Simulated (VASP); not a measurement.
# AlN (P6_3mc) in VASP: single point with PBE0

Aim: the single point of AlN with PBE0.

Everything below comes from runs of VASP 6.6.1. Logs are shortened: lines on timing, memory, paths and dates and some standing lists are left out, and cuts for length are marked.

## 1. The cell of the first run

Symmetry: P6_3mc, No. 186, hexagonal system. The conventional cell has a = 3.110 Å, b = 3.110 Å, c = 4.980 Å, α = 90.00°, β = 90.00°, γ = 120.00°. Within 2.5 Å of Al (site symmetry 3m) lie 4 N at 1.89 to 1.90 Å. Within 2.5 Å of N (site symmetry 3m) lie 4 Al at 1.89 to 1.90 Å.

## 2. Single point, PBE0

File POSCAR:

```
AlN
1.0
    3.1100000000      0.0000000000      0.0000000000
   -1.5550000000      2.6933390058      0.0000000000
    0.0000000000      0.0000000000      4.9800000000
Al N
2 2
Direct
    0.6666666667      0.3333333333      0.0000121705
    0.3333333333      0.6666666667      0.5000121705
    0.6666666667      0.3333333333      0.3819878295
    0.3333333333      0.6666666667      0.8819878295
```

File INCAR.step1:

```
PREC     = Accurate       # precision mode
ENCUT    = 520            # plane-wave cutoff, eV
EDIFF    = 1E-5           # SCF threshold, eV
ISMEAR   = 0              # smearing method
SIGMA    = 0.02           # smearing width, eV
LREAL    = False          # projectors in reciprocal space
LASPH    = True           # aspherical terms in the spheres
NELM     = 100            # most SCF steps
ALGO     = Normal         # electronic algorithm
ISIF     = 2              # what is computed and relaxed
LWAVE    = True           # write WAVECAR
LCHARG   = False          # write CHGCAR
NBANDS   = 16             # bands
GGA      = PE             # functional
LUSENCCL = False
```

File INCAR.step2:

```
PREC     = Accurate       # precision mode
ENCUT    = 520            # plane-wave cutoff, eV
EDIFF    = 1E-6           # SCF threshold, eV
ISMEAR   = 0              # smearing method
SIGMA    = 0.02           # smearing width, eV
LREAL    = False          # projectors in reciprocal space
LASPH    = True           # aspherical terms in the spheres
NELM     = 100            # most SCF steps
ALGO     = Normal         # electronic algorithm
ISIF     = 2              # what is computed and relaxed
LWAVE    = False          # write WAVECAR
LCHARG   = False          # write CHGCAR
GGA      = PE             # functional
LHFCALC  = True           # exact exchange
AEXX     = 0.25           # exact-exchange fraction
PRECFOCK = Normal       
NBANDS   = 16             # bands
ISTART   = 1            
LUSENCCL = False
```

File KPOINTS:

```
regular mesh
0
Gamma
  6 6 4
```

Potentials or basis: VASP PAW PBE potentials, release 64 (Al, N).

The run is started by

```bash
$ cat potpaw_PBE.64/Al/POTCAR potpaw_PBE.64/N/POTCAR > POTCAR
$ cp INCAR.step1 INCAR
$ mpirun -np 1 vasp_std > vasp.out
$ cp INCAR.step2 INCAR
$ mpirun -np 1 vasp_std > vasp.out
```

OUTCAR:

```text
PREC = Accurate
   ENCUT = 520
   EDIFF = 1E-6
   ISMEAR = 0
   LREAL = False
   LASPH = True
   NELM = 100
   ISIF = 2
   GGA = PE
   LHFCALC = True
   AEXX = 0.25
   PRECFOCK = Normal
   ISTART = 1

 ion  position               nearest neighbor table
   1  0.667  0.333  0.000-   4 1.89   4 1.89   4 1.89   3 1.90   2 3.07   2 3.07   2 3.07   2 3.07
                             2 3.07   2 3.07
   2  0.333  0.667  0.500-   3 1.89   3 1.89   3 1.89   4 1.90   1 3.07   1 3.07   1 3.07   1 3.07
                             1 3.07   1 3.07
   3  0.667  0.333  0.382-   2 1.89   2 1.89   2 1.89   1 1.90
   4  0.333  0.667  0.882-   1 1.89   1 1.89   1 1.89   2 1.90

  LATTYP: Found a hexagonal cell.
 ALAT       =     3.1100000000
 C/A-ratio  =     1.6012861736

  Lattice vectors:

 A1 = (   3.1100000000,   0.0000000000,   0.0000000000)
 A2 = (  -1.5550000000,   2.6933390058,   0.0000000000)
 A3 = (   0.0000000000,   0.0000000000,   4.9800000000)

Analysis of symmetry for initial positions (statically):
=====================================================================
 Subroutine PRICEL returns:
 Original cell was already a primitive cell.

 Routine SETGRP: Setting up the symmetry group for a
 hexagonal supercell.

 Subroutine GETGRP returns: Found 12 space group operations
 (whereof  6 operations were pure point group operations)
 out of a pool of 24 trial point group operations.

The static configuration has the point symmetry C_3v.
 The point group associated with its full space group is C_6v.

Analysis of symmetry for dynamics (positions and initial velocities):
=====================================================================
 Subroutine PRICEL returns:
 Original cell was already a primitive cell.

 Routine SETGRP: Setting up the symmetry group for a
 hexagonal supercell.

 Subroutine GETGRP returns: Found 12 space group operations
 (whereof  6 operations were pure point group operations)
 out of a pool of 24 trial point group operations.

The dynamic configuration has the point symmetry C_3v.
 The point group associated with its full space group is C_6v.

 Subroutine INISYM returns: Found 12 space group operations
 (whereof  6 operations are pure point group operations),
 and found     1 'primitive' translations

----------------------------------------------------------------------------------------

                                     Primitive cell

  volume of cell :      41.7139

  direct lattice vectors                    reciprocal lattice vectors
     3.110000000  0.000000000  0.000000000     0.321543408  0.185643173 -0.000000000
    -1.555000000  2.693339006  0.000000000     0.000000000  0.371286347  0.000000000
     0.000000000  0.000000000  4.980000000     0.000000000 -0.000000000  0.200803213

  length of vectors
     3.110000000  3.110000000  4.980000000     0.371286347  0.371286347  0.200803213

  position of ions in fractional coordinates (direct lattice)
     0.666666667  0.333333333  0.000012170
     0.333333333  0.666666667  0.500012170
     0.666666667  0.333333333  0.381987829
     0.333333333  0.666666667  0.881987829

  ion indices of the primitive-cell ions
   primitive index   ion index
                 1           1
                 2           2
                 3           3
                 4           4

----------------------------------------------------------------------------------------

 KPOINTS: regular mesh

Automatic generation of k-mesh.
 Grid dimensions read from file:
 generate k-points for:    6    6    4

 Generating k-lattice:

  Cartesian coordinates                     Fractional coordinates (reciprocal lattice)
     0.053590568  0.030940529 -0.000000000     0.166666667  0.000000000  0.000000000
     0.000000000  0.061881058  0.000000000     0.000000000  0.166666667  0.000000000
     0.000000000 -0.000000000  0.050200803     0.000000000  0.000000000  0.250000000

  Length of vectors
     0.061881058  0.061881058  0.050200803

  Shift w.r.t. Gamma in fractional coordinates (k-lattice)
     0.000000000  0.000000000  0.000000000

 Subroutine IBZKPT returns following result:
 ===========================================

 Found     21 irreducible k-points:

 Following reciprocal coordinates:
            Coordinates               Weight
  0.000000  0.000000  0.000000      1.000000
  0.166667  0.000000  0.000000      6.000000
  0.333333  0.000000  0.000000      6.000000
  0.500000  0.000000  0.000000      3.000000
  0.166667  0.166667  0.000000      6.000000
  0.333333  0.166667  0.000000     12.000000
[... 13 lines left out ...]
  0.333333  0.166667  0.500000     12.000000
  0.333333  0.333333  0.500000      2.000000
   k-points           NKPTS =     21   k-points in BZ     NKDIM =    144   number of bands    NBANDS=     16
   number of dos      NEDOS =    301   number of ions     NIONS =      4
   total plane-waves  NPLWV =  23040
   dimension x,y,z NGX =    24 NGY =   24 NGZ =   40
   dimension x,y,z NGXF=    48 NGYF=   48 NGZF=   80
   ions per type =               2   2
   NGX,Y,Z   is equivalent  to a cutoff of  12.83, 12.83, 13.35 a.u.
   NGXF,Y,Z  is equivalent  to a cutoff of  25.66, 25.66, 26.71 a.u.
 SYSTEM =  unknown system
   PREC   = accura    normal or accurate (medium, high low for compatibility)
   ISTART =      1    job   : 0-new  1-cont  2-samecut
   ICHARG =      0    charge: 1-file 2-atom 10-const
   ISPIN  =      1    spin polarized calculation?
   LNONCOLLINEAR =      F non collinear calculations
   LSORBIT =      F    spin-orbit coupling
   LASPH  =      T    aspherical Exc in radial PAW
   ENCUT  =  520.0 eV  38.22 Ry    6.18 a.u.   5.78  5.78  9.26*2*pi/ulx,y,z
   NELM   =    100;   NELMIN=  2; NELMDL=  0     # of ELM steps
   EDIFF  = 0.1E-05   stopping-criterion for ELM
   LREAL  =      F    real-space projection
   EDIFFG = 0.1E-04   stopping-criterion for IOM
   NSW    =      0    number of steps for IOM
   IBRION =     -1    ionic relax: 0-MD 1-quasi-New 2-CG
   NFREE  =      0    steps in history (QN), initial steepest desc. (CG)
   ISIF   =      2    stress and relaxation
   ISYM   =      3    0-nonsym 1-usesym 2-fastsym
   POTIM  = 0.5000    time-step for ionic-motion
   TEBEG  =    0.0;   TEEND  =   0.0 temperature during run
   PSTRESS=    0.0 pullay stress
   NELECT =      16.0000    total number of electrons
   NUPDOWN=      -1.0000    fix difference up-down
   EMIN   =  10.00;   EMAX   =-10.00  energy-range for DOS
   EFERMI =   0.00;   METHOD = LEGACY
   ISMEAR =     0;   SIGMA  =   0.02  broadening in eV -4-tet -1-fermi 0-gaus
   EFERMI_NEDOS =   21; number of points for ismear=-14 and -15
   IALGO  =     38    algorithm
   IMIX   =      1    mixing-type and parameters
     AMIX     =   0.40;   BMIX     =  1.00
     AMIX_MAG =   1.60;   BMIX_MAG =  1.00
  volume/ion in A,a.u.               =      10.43        70.37
  Fermi-wavevector in a.u.,A,eV,Ry     =   1.189473  2.247778 19.250147  1.414846
  Thomas-Fermi vector in A             =   2.325579
   LORBIT       =      0    0 simple, 1 ext, 2 COOP (PROOUT), +10 PAW based schemes
   GGA     = PE    functional components
   LHFCALC =     T    Hartree Fock is set to
   PRECFOCK=normal    Normal, Fast or Accurate (Low or Medium for compatibility)
   ENCUT4O =  -1.0   cutoff for four orbital integrals eV
   NKREDX  =     1    reduce k-point grid by
   NKREDY  =     1    reduce k-point grid by
   NKREDZ  =     1    reduce k-point grid by
   AEXX    =    0.2500 exact exchange contribution
   HFSCREEN=    0.0000 screening length (either q_TF or 0.3 A-1)
   HFSCREENC=   0.0000 screening length for correlation (either q_TF or 0.3 A-1)
   ENCUTFOCK=  -1.0 apply spherical cutoff to Coloumb kernel
   IVDW    =     0    specifies the selected vdW correction
   LEPSILON=     F    determine dielectric tensor
   LRPA    =     F    only Hartree local field effects (RPA)
 non-spin polarized calculation
 Gauss-broadening in eV      SIGMA  =   0.02
  energy-cutoff  :      520.00
  volume of cell :       41.71
 maximum number of plane-waves:      1152
 NGX is ok and might be reduce to    24
  NGX = 18; NGY = 18; NGZ = 28

 number of electron      15.9999996 magnetization

 Free energy of the ion-electron system (eV)
  ---------------------------------------------------
  ext. energy  EPLUGINS =         0.00000000
  ---------------------------------------------------
  free energy    TOTEN  =       -36.74277588 eV

  energy without entropy =      -36.74277588  energy(sigma->0) =      -36.74277588

 E-fermi :   4.9877     XC(G=0):  -8.5971

 val. band max:        4.8761102550   @ k =   0.0000   0.0000   0.0000
 cond. band min:      11.1789344826   @ k =   0.0000   0.0000   0.0000
 fundamental gap:      6.3028242276
 Fermi energy:         4.9877096002

 k-point     1 :       0.0000    0.0000    0.0000
  band No.  band energies     occupation
      1     -11.8762      2.00000
      2      -9.5790      2.00000
      3      -1.6800      2.00000
      4       3.9007      2.00000
      5       3.9007      2.00000
      6       4.6295      2.00000
[... 8 lines left out ...]
     15      20.5508      0.00000
     16      20.5508      0.00000

 k-point     2 :       0.1667    0.0000    0.0000
  band No.  band energies     occupation
      1     -11.5035      2.00000
      2      -9.3771      2.00000
      3      -1.2225      2.00000
      4       2.3783      2.00000
      5       3.2583      2.00000
      6       3.4720      2.00000
[... 8 lines left out ...]
     15      19.8014      0.00000
     16      20.1552      0.00000

 k-point     3 :       0.3333    0.0000    0.0000
  band No.  band energies     occupation
      1     -10.5429      2.00000
      2      -9.0198      2.00000
      3      -0.0529      2.00000
      4       0.0401      2.00000
      5       1.2390      2.00000
      6       2.8226      2.00000
[... 8 lines left out ...]
     15      19.5712      0.00000
     16      21.9795      0.00000
[... 305 lines left out ...]
 k-point    20 :       0.3333    0.1667    0.5000
  band No.  band energies     occupation
      1      -9.3914      2.00000
      2      -9.3914      2.00000
      3      -0.7681      2.00000
      4      -0.7681      2.00000
      5       1.9986      2.00000
      6       1.9986      2.00000
[... 8 lines left out ...]
     15      20.9540      0.00000
     16      20.9540      0.00000

 k-point    21 :       0.3333    0.3333    0.5000
  band No.  band energies     occupation
      1      -9.1516      2.00000
      2      -9.1516      2.00000
      3      -0.4226      2.00000
      4      -0.4226      2.00000
      5       0.6592      2.00000
      6       0.6592      2.00000
[... 8 lines left out ...]
     15      21.1725      0.00000
     16      21.1725      0.00000

------------------------ aborting loop because EDIFF is reached ----------------------------------------

  FORCE on cell =-STRESS in cart. coord.  units (eV):
  Direction    XX          YY          ZZ          XY          YZ          ZX
  --------------------------------------------------------------------------------------
  -------------------------------------------------------------------------------------
  Total       -0.3415151     -0.3415151     -0.3539723      0.0000000     -0.0000000     -0.0000000
  in kB      -13.1171591    -13.1171591    -13.5956228      0.0000000     -0.0000000     -0.0000000
  external PRESSURE =     -13.2766470 kB  Pullay stress =       0.0000000 kB

 VOLUME and BASIS-vectors are now :
 -----------------------------------------------------------------------------
  energy-cutoff  :      520.00
  volume of cell :       41.71
      direct lattice vectors                 reciprocal lattice vectors
     3.110000000  0.000000000  0.000000000     0.321543408  0.185643173 -0.000000000
    -1.555000000  2.693339006  0.000000000     0.000000000  0.371286347  0.000000000
     0.000000000  0.000000000  4.980000000     0.000000000 -0.000000000  0.200803213

 POSITION                                       TOTAL-FORCE (eV/Angst)
 -----------------------------------------------------------------------------------
      1.55500      0.89778      0.00006        -0.000000      0.000000      0.009733
     -0.00000      1.79556      2.49006         0.000000     -0.000000      0.009733
      1.55500      0.89778      1.90230         0.000000      0.000000     -0.009733
     -0.00000      1.79556      4.39230        -0.000000     -0.000000     -0.009733
 -----------------------------------------------------------------------------------
    total drift:                               -0.000000      0.000000      0.000405

  FREE ENERGIE OF THE ION-ELECTRON SYSTEM (eV)
  ---------------------------------------------------
  free  energy   TOTEN  =       -36.7427758811 eV

  energy  without entropy=      -36.7427758811  energy(sigma->0) =      -36.74277588
```

It took 42 min on 1 × NVIDIA H100 80GB with 1 thread of AMD EPYC 7R13 (Zen 3), shared host; peak memory 1.2 GiB.

Results:

```yaml
Free_energy: -36.7428 eV
Pressure: -1.3 GPa
Largest_force: 0.010 eV/Å
Band_gap_on_the_k_mesh: 6.30 eV
```

Forces in eV/Å, atoms in the order of the input:
```
Al   0.000  0.000  0.010
Al   0.000  0.000  0.010
N    0.000  0.000 -0.010
N    0.000  0.000 -0.010
```

Caveat: the PAW data sets were made with another functional, which shifts forces and pressure a little.
